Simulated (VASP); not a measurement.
Input of a VASP 6.6.1 run:

File INCAR:

```
SYSTEM = LiPb
ALGO = Normal
EDIFF = 1E-6
ENCUT = 520
GGA = PE
ISIF = 2
ISMEAR = 1
LASPH = .TRUE.
LCHARG = .FALSE.
LREAL = .FALSE.
LWAVE = .FALSE.
NBANDS = 16
NELM = 100
PREC = Accurate
SIGMA = 0.1
```

Contents of KPOINTS:

```
k-points
0
G
  6 6 6
  0 0 0
```

File POSCAR:

```
LiPb
1.0
    3.5220000000      0.0000000000      0.0000000000
    0.0000000000      3.5220000000      0.0000000000
    0.0000000000      0.0000000000      3.5220000000
Li Pb
1 1
Direct
    0.5000000000      0.5000000000      0.5000000000
    0.0000000000      0.0000000000      0.0000000000
```

Potentials or basis: VASP PAW PBE potentials, release 64 (Li_sv, Pb_d).

The run is started by

```sh
$ cat potpaw_PBE.64/Li_sv/POTCAR potpaw_PBE.64/Pb_d/POTCAR > POTCAR
$ mpirun -np 1 vasp_std > vasp.out
```

**Question.** What does it give for the band gap on the k mesh?

**Answer.** None (metal or under the smearing width).

 Spin-orbit coupling is left out, which matters for the levels of Pb.

Timing: the PBE single point behind this (2 atoms in its input) took 11 s of wall time on one MPI rank of Intel Xeon Platinum 8375C (Ice Lake). The host was shared, so the time is rough.
